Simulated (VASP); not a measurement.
# YHSe (P-6m2) in VASP: further runs

Runs on YHSe. Level: r2SCAN. Tasks: relaxation of cell and atoms.

All numbers are computed with VASP 6.6.1; they aren't measurements. Logs are shortened: lines on timing, memory, paths and dates and some standing lists are left out, and cuts for length are marked.

## 1. The cell of the first run

It takes space group P-6m2 (No. 187, hexagonal). The conventional cell has a = 3.839 Å, b = 3.839 Å, c = 3.919 Å, α = 90.00°, β = 90.00°, γ = 120.00°. Within 3.0 Å of Y (site symmetry -6m2) lie 3 H at 2.22 Å and 6 Se at 2.96 Å. Within 3.0 Å of H (site symmetry -6m2) lie 3 Y at 2.22 Å and 6 Se at 2.96 Å. Se (site symmetry -6m2) has 6 H at 2.96 Å and 6 Y at 2.96 Å and 8 Se at 3.84 to 3.92 Å within 4.0 Å.

## 2. Relaxation of cell and atoms, r2SCAN, target pressure 2 GPa, at which the enthalpy is minimised

POSCAR

```
YHSe
1.0
    3.8389141076      0.0000000000      0.0000000000
   -1.9194570538      3.3245971401      0.0000000000
    0.0000000000      0.0000000000      3.9188948636
Y H Se
1 1 1
Direct
    0.0000000000      0.0000000000      0.0000000000
    0.3333333333      0.6666666667      0.0000000000
    0.6666666667      0.3333333333      0.5000000000
```

INCAR.step1

```
SYSTEM = YHSe
PREC = Accurate
ENCUT = 600
ISMEAR = 0
SIGMA = 0.01
LREAL = .FALSE.
LASPH = .TRUE.
NELM = 80
GGA = PE
ALGO = Normal
EDIFF = 1E-4
LWAVE = .TRUE.
LCHARG = .FALSE.
```

INCAR.step2

```
SYSTEM = YHSe
PREC = Accurate
ENCUT = 600
EDIFF = 1E-6
ISMEAR = 0
SIGMA = 0.01
LREAL = .FALSE.
LASPH = .TRUE.
NELM = 80
ALGO = Normal
ISIF = 3
LWAVE = .FALSE.
LCHARG = .FALSE.
METAGGA = R2SCAN
LMIXTAU = .TRUE.
IBRION = 2
NSW = 100
EDIFFG = -0.002
PSTRESS = 20.0
ISTART = 1
```

KPOINTS

```
regular mesh
0
G
  8 8 6
  0 0 0
```

Potentials or basis: VASP PAW PBE potentials, release 64 (Y_sv, H, Se).

Run with:

```
$ cat potpaw_PBE.64/Y_sv/POTCAR potpaw_PBE.64/H/POTCAR potpaw_PBE.64/Se/POTCAR > POTCAR
$ cp INCAR.step1 INCAR
$ mpirun -np 1 vasp_std > vasp.out
$ cp INCAR.step2 INCAR
$ mpirun -np 1 vasp_std > vasp.out
```

OUTCAR:

```text
SYSTEM = YHSe
   PREC = Accurate
   ENCUT = 600
   EDIFF = 1E-6
   ISMEAR = 0
   LREAL = .FALSE.
   LASPH = .TRUE.
   NELM = 80
   ISIF = 3
   METAGGA = R2SCAN
   IBRION = 2
   NSW = 100
   EDIFFG = -0.002
   PSTRESS = 20.0
   ISTART = 1

 ion  position               nearest neighbor table
   1  0.000  0.000  0.000-   2 2.22   2 2.22   2 2.22   3 2.96   3 2.96   3 2.96   3 2.96   3 2.96
                             3 2.96
   2  0.333  0.667  0.000-   1 2.22   1 2.22   1 2.22
   3  0.667  0.333  0.500-   1 2.96   1 2.96   1 2.96   1 2.96   1 2.96   1 2.96

  LATTYP: Found a hexagonal cell.
 ALAT       =     3.8389141076
 C/A-ratio  =     1.0208342135

  Lattice vectors:

 A1 = (   3.8389141076,   0.0000000000,   0.0000000000)
 A2 = (  -1.9194570538,   3.3245971401,   0.0000000000)
 A3 = (   0.0000000000,   0.0000000000,   3.9188948636)

Analysis of symmetry for initial positions (statically):
=====================================================================
 Subroutine PRICEL returns:
 Original cell was already a primitive cell.

 Routine SETGRP: Setting up the symmetry group for a
 hexagonal supercell.

 Subroutine GETGRP returns: Found 12 space group operations
 (whereof 12 operations were pure point group operations)
 out of a pool of 24 trial point group operations.

The static configuration has the point symmetry D_3h.

Analysis of symmetry for dynamics (positions and initial velocities):
=====================================================================
 Subroutine PRICEL returns:
 Original cell was already a primitive cell.

 Routine SETGRP: Setting up the symmetry group for a
 hexagonal supercell.

 Subroutine GETGRP returns: Found 12 space group operations
 (whereof 12 operations were pure point group operations)
 out of a pool of 24 trial point group operations.

The dynamic configuration has the point symmetry D_3h.

 Subroutine INISYM returns: Found 12 space group operations
 (whereof 12 operations are pure point group operations),
 and found     1 'primitive' translations

----------------------------------------------------------------------------------------

                                     Primitive cell

  volume of cell :      50.0162

  direct lattice vectors                    reciprocal lattice vectors
     3.838914108  0.000000000  0.000000000     0.260490329  0.150394162  0.000000000
    -1.919457054  3.324597140  0.000000000     0.000000000  0.300788323  0.000000000
     0.000000000  0.000000000  3.918894864     0.000000000  0.000000000  0.255173980

  length of vectors
     3.838914108  3.838914108  3.918894864     0.300788323  0.300788323  0.255173980

  position of ions in fractional coordinates (direct lattice)
     0.000000000  0.000000000  0.000000000
     0.333333333  0.666666667  0.000000000
     0.666666667  0.333333333  0.500000000

  ion indices of the primitive-cell ions
   primitive index   ion index
                 1           1
                 2           2
                 3           3

----------------------------------------------------------------------------------------

 KPOINTS: regular mesh

Automatic generation of k-mesh.
 Grid dimensions read from file:
 generate k-points for:    8    8    6

 Generating k-lattice:

  Cartesian coordinates                     Fractional coordinates (reciprocal lattice)
     0.032561291  0.018799270  0.000000000     0.125000000 -0.000000000  0.000000000
     0.000000000  0.037598540  0.000000000     0.000000000  0.125000000  0.000000000
     0.000000000  0.000000000  0.042528997     0.000000000  0.000000000  0.166666667

  Length of vectors
     0.037598540  0.037598540  0.042528997

  Shift w.r.t. Gamma in fractional coordinates (k-lattice)
     0.000000000  0.000000000  0.000000000

 Subroutine IBZKPT returns following result:
 ===========================================

 Found     40 irreducible k-points:

 Following reciprocal coordinates:
            Coordinates               Weight
  0.000000  0.000000  0.000000      1.000000
  0.125000  0.000000  0.000000      6.000000
  0.250000  0.000000  0.000000      6.000000
  0.375000  0.000000  0.000000      6.000000
  0.500000  0.000000  0.000000      3.000000
  0.125000  0.125000  0.000000      6.000000
[... 16 lines left out ...]
  0.250000  0.000000  0.333333     12.000000
  0.375000  0.000000  0.333333     12.000000
 [... further k-points ...]
   k-points           NKPTS =     40   k-points in BZ     NKDIM =     40   number of bands    NBANDS=     13
   number of dos      NEDOS =    301   number of ions     NIONS =      3
   total plane-waves  NPLWV =  32768
   dimension x,y,z NGX =    32 NGY =   32 NGZ =   32
   dimension x,y,z NGXF=    64 NGYF=   64 NGZF=   64
   ions per type =               1   1   1
   NGX,Y,Z   is equivalent  to a cutoff of  13.86, 13.86, 13.57 a.u.
   NGXF,Y,Z  is equivalent  to a cutoff of  27.72, 27.72, 27.15 a.u.
 SYSTEM =  YHSe
   PREC   = accura    normal or accurate (medium, high low for compatibility)
   ISTART =      1    job   : 0-new  1-cont  2-samecut
   ICHARG =      0    charge: 1-file 2-atom 10-const
   ISPIN  =      1    spin polarized calculation?
   LNONCOLLINEAR =      F non collinear calculations
   LSORBIT =      F    spin-orbit coupling
   LASPH  =      T    aspherical Exc in radial PAW
   ENCUT  =  600.0 eV  44.10 Ry    6.64 a.u.   7.67  7.67  7.83*2*pi/ulx,y,z
   NELM   =     80;   NELMIN=  2; NELMDL=  0     # of ELM steps
   EDIFF  = 0.1E-05   stopping-criterion for ELM
   LREAL  =      F    real-space projection
   EDIFFG = -.2E-02   stopping-criterion for IOM
   NSW    =    100    number of steps for IOM
   IBRION =      2    ionic relax: 0-MD 1-quasi-New 2-CG
   NFREE  =      1    steps in history (QN), initial steepest desc. (CG)
   ISIF   =      3    stress and relaxation
   ISYM   =      2    0-nonsym 1-usesym 2-fastsym
   POTIM  = 0.5000    time-step for ionic-motion
   TEBEG  =    0.0;   TEEND  =   0.0 temperature during run
   PSTRESS=   20.0 pullay stress
   NELECT =      18.0000    total number of electrons
   NUPDOWN=      -1.0000    fix difference up-down
   EMIN   =  10.00;   EMAX   =-10.00  energy-range for DOS
   EFERMI =   0.00;   METHOD = LEGACY
   ISMEAR =     0;   SIGMA  =   0.01  broadening in eV -4-tet -1-fermi 0-gaus
   EFERMI_NEDOS =   21; number of points for ismear=-14 and -15
   IALGO  =     38    algorithm
   IMIX   =      4    mixing-type and parameters
     AMIX     =   0.40;   BMIX     =  1.00
     AMIX_MAG =   1.60;   BMIX_MAG =  1.00
  volume/ion in A,a.u.               =      16.67       112.51
  Fermi-wavevector in a.u.,A,eV,Ry     =   1.164471  2.200531 18.449399  1.355993
  Thomas-Fermi vector in A             =   2.301008
   LORBIT       =      0    0 simple, 1 ext, 2 COOP (PROOUT), +10 PAW based schemes
   METAGGA = R2SCAN    functional components
   LHFCALC =     F    Hartree Fock is set to
   AEXX    =    0.0000 exact exchange contribution
   IVDW    =     0    specifies the selected vdW correction
   LEPSILON=     F    determine dielectric tensor
   LRPA    =     F    only Hartree local field effects (RPA)
 conjugate gradient relaxation of ions
 non-spin polarized calculation
 Gauss-broadening in eV      SIGMA  =   0.01
  energy-cutoff  :      600.00
  volume of cell :       50.02
 maximum number of plane-waves:      1696
 NGX is ok and might be reduce to    32
   NGX = 15   NGY = 15   NGZ = 15

--------------------------------------- Ionic step        1  -------------------------------------------

 number of electron      18.0000000 magnetization

 Free energy of the ion-electron system (eV)
  ---------------------------------------------------
  ext. energy  EPLUGINS =         0.00000000
  ---------------------------------------------------
  free energy    TOTEN  =       -43.05949936 eV

  energy without entropy =      -43.05949936  energy(sigma->0) =      -43.05949936

------------------------ aborting loop because EDIFF is reached ----------------------------------------

  FORCE on cell =-STRESS in cart. coord.  units (eV):
  Direction    XX          YY          ZZ          XY          YZ          ZX
  --------------------------------------------------------------------------------------
  -------------------------------------------------------------------------------------
  Total       -0.0021157     -0.0021157     -0.0017387      0.0000000     -0.0000000      0.0000000
  in kB       -0.0677715     -0.0677715     -0.0556961      0.0000000     -0.0000000      0.0000000
  external PRESSURE =     -20.0637464 kB  Pullay stress =      20.0000000 kB
[... 100 lines left out ...]
  energy  without entropy=      -43.0528564581  energy(sigma->0) =      -43.05285646

  enthalpy is  TOTEN    =       -42.4421059890 eV   P V=        0.6107504691

[... ionic steps 4 to 12 ...]

--------------------------------------- Ionic step       13  -------------------------------------------

 number of electron      18.0000000 magnetization

------------------------ aborting loop because EDIFF is reached ----------------------------------------
[... 73 lines left out ...]
--------------------------------------- Ionic step       15  -------------------------------------------

 number of electron      18.0000000 magnetization

 Free energy of the ion-electron system (eV)
  ---------------------------------------------------
  ext. energy  EPLUGINS =         0.00000000
  ---------------------------------------------------
  free energy    TOTEN  =       -43.05291655 eV

  energy without entropy =      -43.05291655  energy(sigma->0) =      -43.05291655

 E-fermi :   3.8901     XC(G=0): -10.8469

 val. band max:        3.8306561699   @ k =   0.0000   0.0000   0.5000
 cond. band min:       5.9057800024   @ k =   0.0000   0.0000   0.0000
 fundamental gap:      2.0751238325
 Fermi energy:         3.8901398403

 k-point     1 :       0.0000    0.0000    0.0000
  band No.  band energies     occupation
      1     -39.5339      2.00000
      2     -18.8651      2.00000
      3     -18.7511      2.00000
      4     -18.7511      2.00000
      5      -9.7615      2.00000
      6       0.2718      2.00000
      7       2.1941      2.00000
      8       2.3962      2.00000
      9       2.3962      2.00000
     10       5.9058      0.00000
     11       8.2478      0.00000
     12       8.2478      0.00000
     13       8.4796      0.00000
[... 354 lines left out ...]
  band No.  band energies     occupation
      1     -39.5058      2.00000
      2     -19.0207      2.00000
      3     -18.9565      2.00000
      4     -18.7940      2.00000
      5      -8.8001      2.00000
      6      -0.7284      2.00000
      7       0.4315      2.00000
      8       1.5234      2.00000
      9       1.8850      2.00000
     10       7.5129      0.00000
     11       8.2918      0.00000
     12       9.0300      0.00000
     13      10.1921      0.00000

 [... further k-points ...]
[... 5 lines left out ...]
  --------------------------------------------------------------------------------------
  -------------------------------------------------------------------------------------
  Total        0.6118880      0.6118880      0.6086272     -0.0000000     -0.0000000      0.0000000
  in kB       20.0352953     20.0352953     19.9285270     -0.0000000     -0.0000000      0.0000000
  external PRESSURE =      -0.0002941 kB  Pullay stress =      20.0000000 kB
[... 22 lines left out ...]
  energy  without entropy=      -43.0529165536  energy(sigma->0) =      -43.05291655

  enthalpy is  TOTEN    =       -42.4421064962 eV   P V=        0.6108100573

 reached required accuracy - stopping structural energy minimisation
```

It took 8.6 min on 1 thread of Intel Xeon Platinum 8259CL at 2.50GHz (Skylake/Cascade Lake), shared host; peak memory 0.24 GiB.

What came out:

| Item | Value |
| --- | --- |
| Free energy | -43.0529 eV |
| Relaxed volume | 16.31 Å³/atom |
| Relaxed cell | a = 3.811 Å, b = 3.811 Å, c = 3.890 Å, α = 90.00°, β = 90.00°, γ = 120.00° |
| Space group after relaxing (to 0.1 Å) | P-6m2 (No. 187) |
| Energy change on relaxing (the run minimises the enthalpy) | +2.2 meV/atom |
| Ionic steps | 15 |
| Pressure after relaxing | 2.0 GPa |
| Band gap on the k mesh | 2.08 eV (least direct gap 2.35 eV) |

The path:
| step | energy change (eV) | largest force (eV/Å) | pressure (GPa) | volume (Å³) |
| --- | --- | --- | --- | --- |
| 1 | 0.0000 | 0.0000 | -0.01 | 50.02 |
| 2 | 0.0127 | 0.0000 | 2.82 | 48.52 |
| 3 | 0.0066 | 0.0000 | 2.01 | 48.93 |
| 4 | 0.0064 | 0.0000 | 1.96 | 48.95 |
| 5 | 0.0064 | 0.0000 | 1.97 | 48.95 |
| 6 | 0.0064 | 0.0000 | 1.97 | 48.95 |
| 7 | 0.0064 | 0.0000 | 1.98 | 48.95 |
| 8 | 0.0064 | 0.0000 | 1.97 | 48.95 |
| 9 | 0.0064 | 0.0000 | 1.98 | 48.94 |
| 10 | 0.0066 | 0.0000 | 1.93 | 48.93 |
| 11 | 0.0068 | 0.0000 | 2.04 | 48.91 |
| 12 | 0.0067 | 0.0000 | 2.07 | 48.92 |
| 13 | 0.0066 | 0.0000 | 2.05 | 48.93 |
| 14 | 0.0066 | 0.0000 | 2.02 | 48.93 |
| 15 | 0.0066 | 0.0000 | 2.00 | 48.93 |

Final structure:
```xyz
3
Lattice="3.8111 0.0000 0.0000 -1.9055 3.3005 0.0000 0.0000 0.0000 3.8901" Properties=species:S:1:pos:R:3 pbc="T T T"
Y     0.0000    0.0000    0.0000
H     0.0000    2.2003    0.0000
Se    1.9055    1.1002    1.9450
```

Caveat: the cell is relaxed towards a set pressure, so the run minimises the enthalpy, not the energy; the PAW data sets were made with another functional, which shifts forces and pressure a little. A k mesh can miss the band edges.

## 3. Relaxation of cell and atoms, r2SCAN, target pressure 4 GPa, at which the enthalpy is minimised

POSCAR is that of step 2.

INCAR.step1

```
  PREC = Accurate
  ENCUT = 600
  ISMEAR = 0
  SIGMA = 0.01
  LREAL = False
  LASPH = True
  NELM = 100
  GGA = PE
  ALGO = Normal
  EDIFF = 1E-4
  LWAVE = True
  LCHARG = False
```

INCAR.step2

```
  PREC = Accurate
  ENCUT = 600
  EDIFF = 1E-6
  ISMEAR = 0
  SIGMA = 0.01
  LREAL = False
  LASPH = True
  NELM = 100
  ALGO = Normal
  ISIF = 3
  LWAVE = False
  LCHARG = False
  METAGGA = R2SCAN
  LMIXTAU = True
  IBRION = 2
  NSW = 100
  EDIFFG = -0.002
  PSTRESS = 40.0
  ISTART = 1
```

KPOINTS

```
Automatic mesh
0
Gamma
  8 8 6
```

Potentials or basis: VASP PAW PBE potentials, release 64 (Y_sv, H, Se).

Run with:

```
$ cat potpaw_PBE.64/Y_sv/POTCAR potpaw_PBE.64/H/POTCAR potpaw_PBE.64/Se/POTCAR > POTCAR
$ cp INCAR.step1 INCAR
$ mpirun -np 1 vasp_std > vasp.out
$ cp INCAR.step2 INCAR
$ mpirun -np 1 vasp_std > vasp.out
```

It took 8.5 min on 1 thread of Intel Xeon Platinum 8259CL at 2.50GHz (Skylake/Cascade Lake), shared host; peak memory 0.24 GiB.

Results (log left out):

| Item | Value |
| --- | --- |
| Free energy | -43.0349 eV |
| Relaxed volume | 15.99 Å³/atom |
| Relaxed cell | a = 3.786 Å, b = 3.786 Å, c = 3.864 Å, α = 90.00°, β = 90.00°, γ = 120.00° |
| Space group after relaxing (to 0.1 Å) | P-6m2 (No. 187) |
| Energy change on relaxing (the run minimises the enthalpy) | +8.2 meV/atom |
| Ionic steps | 16 |
| Pressure after relaxing | 4.0 GPa |
| Band gap on the k mesh | 2.07 eV (least direct gap 2.35 eV) |

Step by step:
```tsv
step	energy change (eV)	largest force (eV/Å)	pressure (GPa)	volume (Å³)
1	0.0000	0.0000	-0.01	50.02
2	0.0526	0.0000	6.02	47.06
3	0.0248	0.0000	4.01	47.95
4	0.0238	0.0000	3.90	47.99
5	0.0238	0.0000	3.92	47.99
6	0.0240	0.0000	3.94	47.99
7	0.0241	0.0000	3.91	47.98
8	0.0244	0.0000	3.99	47.97
9	0.0245	0.0000	3.98	47.96
10	0.0247	0.0000	4.01	47.95
11	0.0247	0.0000	4.01	47.96
12	0.0246	0.0000	4.01	47.96
13	0.0245	0.0000	3.99	47.96
14	0.0246	0.0000	3.97	47.96
15	0.0246	0.0000	3.99	47.96
16	0.0246	0.0000	3.99	47.96
```

Final structure:
```xyz
3
Lattice="3.7859 0.0000 0.0000 -1.8930 3.2787 0.0000 0.0000 0.0000 3.8636" Properties=species:S:1:pos:R:3 pbc="T T T"
Y     0.0000    0.0000    0.0000
H     0.0000    2.1858    0.0000
Se    1.8930    1.0929    1.9318
```

Levels at points of the mesh, in eV from the valence-band top:
```
           k point  band 5  band 6  band 7  band 8  band 9  band 10  band 11  band 12  band 13
(0.00, 0.00, 0.00)  -13.69   -3.60   -1.65   -1.47   -1.47     2.07     4.48     4.48     4.71
(0.50, 0.00, 0.00)  -12.63   -5.43   -2.40   -2.12   -1.40     3.33     3.99     5.19     5.22
(0.00, 0.00, 0.50)  -12.74   -6.45   -1.08   -1.08    0.00     2.35     2.35     4.39     4.39
(0.50, 0.00, 0.50)  -12.63   -3.97   -3.70   -3.24   -2.31     4.43     5.62     5.72     6.94
```

Caveat: the cell is relaxed towards a set pressure, so the run minimises the enthalpy, not the energy; the PAW data sets were made with another functional, which shifts forces and pressure a little. A k mesh can miss the band edges.

## 4. Relaxation of cell and atoms, r2SCAN, target pressure 7 GPa, at which the enthalpy is minimised

POSCAR is that of step 3.

INCAR.step1

```
SYSTEM = YHSe
ALGO = Normal
EDIFF = 1E-4
ENCUT = 600
GGA = PE
ISMEAR = 0
LASPH = .True.
LCHARG = .False.
LREAL = .False.
LWAVE = .True.
NELM = 60
PREC = Accurate
SIGMA = 0.01
```

INCAR.step2

```
SYSTEM = YHSe
ALGO = Normal
EDIFF = 1E-6
EDIFFG = -0.002
ENCUT = 600
IBRION = 2
ISIF = 3
ISMEAR = 0
ISTART = 1
LASPH = .True.
LCHARG = .False.
LMIXTAU = .True.
LREAL = .False.
LWAVE = .False.
METAGGA = R2SCAN
NELM = 60
NSW = 100
PREC = Accurate
PSTRESS = 70.0
SIGMA = 0.01
```

KPOINTS

```
k-points
0
Gamma
  8 8 6
  0 0 0
```

Run with:

```
$ cat potpaw_PBE.64/Y_sv/POTCAR potpaw_PBE.64/H/POTCAR potpaw_PBE.64/Se/POTCAR > POTCAR
$ cp INCAR.step1 INCAR
$ mpirun -np 1 vasp_std > vasp.out
$ cp INCAR.step2 INCAR
$ mpirun -np 1 vasp_std > vasp.out
```

Wall time 8.2 min (1 thread of Intel Xeon Platinum 8259CL at 2.50GHz (Skylake/Cascade Lake), shared host); peak memory 0.24 GiB.

It converged, with:

- Free energy: -42.9908 eV
- Relaxed volume: 15.55 Å³/atom
- Relaxed cell: a = 3.752 Å, b = 3.752 Å, c = 3.828 Å, α = 90.00°, β = 90.00°, γ = 120.00°
- Space group after relaxing (to 0.1 Å): P-6m2 (No. 187)
- Energy change on relaxing (the run minimises the enthalpy): +22.9 meV/atom
- Ionic steps: 13
- Pressure after relaxing: 7.0 GPa
- Band gap on the k mesh: 2.07 eV (least direct gap 2.34 eV)

The path:
```csv
step,energy change (eV),largest force (eV/Å),pressure (GPa),volume (Å³)
1,0.0000,0.0000,-0.01,50.02
2,0.1692,0.0000,11.68,44.92
3,0.0690,0.0000,7.00,46.66
4,0.0662,0.0000,6.83,46.72
5,0.0663,0.0000,6.84,46.72
6,0.0664,0.0000,6.85,46.72
7,0.0666,0.0000,6.83,46.71
8,0.0673,0.0000,6.92,46.69
9,0.0686,0.0000,6.98,46.66
10,0.0690,0.0000,7.01,46.66
11,0.0689,0.0000,7.02,46.66
12,0.0688,0.0000,7.01,46.66
13,0.0687,0.0000,6.99,46.66
```

Final structure:
```
CELL_PARAMETERS angstrom
3.75177 0.00000 0.00000
-1.87588 3.24913 0.00000
0.00000 0.00000 3.82790
ATOMIC_POSITIONS crystal
Y 0.00000 0.00000 0.00000
H 0.33333 0.66667 0.00000
Se 0.66667 0.33333 0.50000
```

Levels at points of the mesh, in eV from the valence-band top:
```
           k point  band 6  band 7  band 8  band 9  band 10  band 11  band 12  band 13
(0.00, 0.00, 0.00)   -3.65   -1.65   -1.52   -1.52     2.07     4.57     4.57     4.79
(0.50, 0.00, 0.00)   -5.56   -2.47   -2.19   -1.42     3.38     4.04     5.30     5.32
(0.00, 0.00, 0.50)   -6.58   -1.11   -1.11    0.00     2.34     2.34     4.43     4.43
(0.50, 0.00, 0.50)   -4.08   -3.79   -3.26   -2.38     4.51     5.74     5.85     7.13
```

Caveat: the cell is relaxed towards a set pressure, so the run minimises the enthalpy, not the energy; the PAW data sets were made with another functional, which shifts forces and pressure a little. A k mesh can miss the band edges.

(Continued in part 2 of 3.)
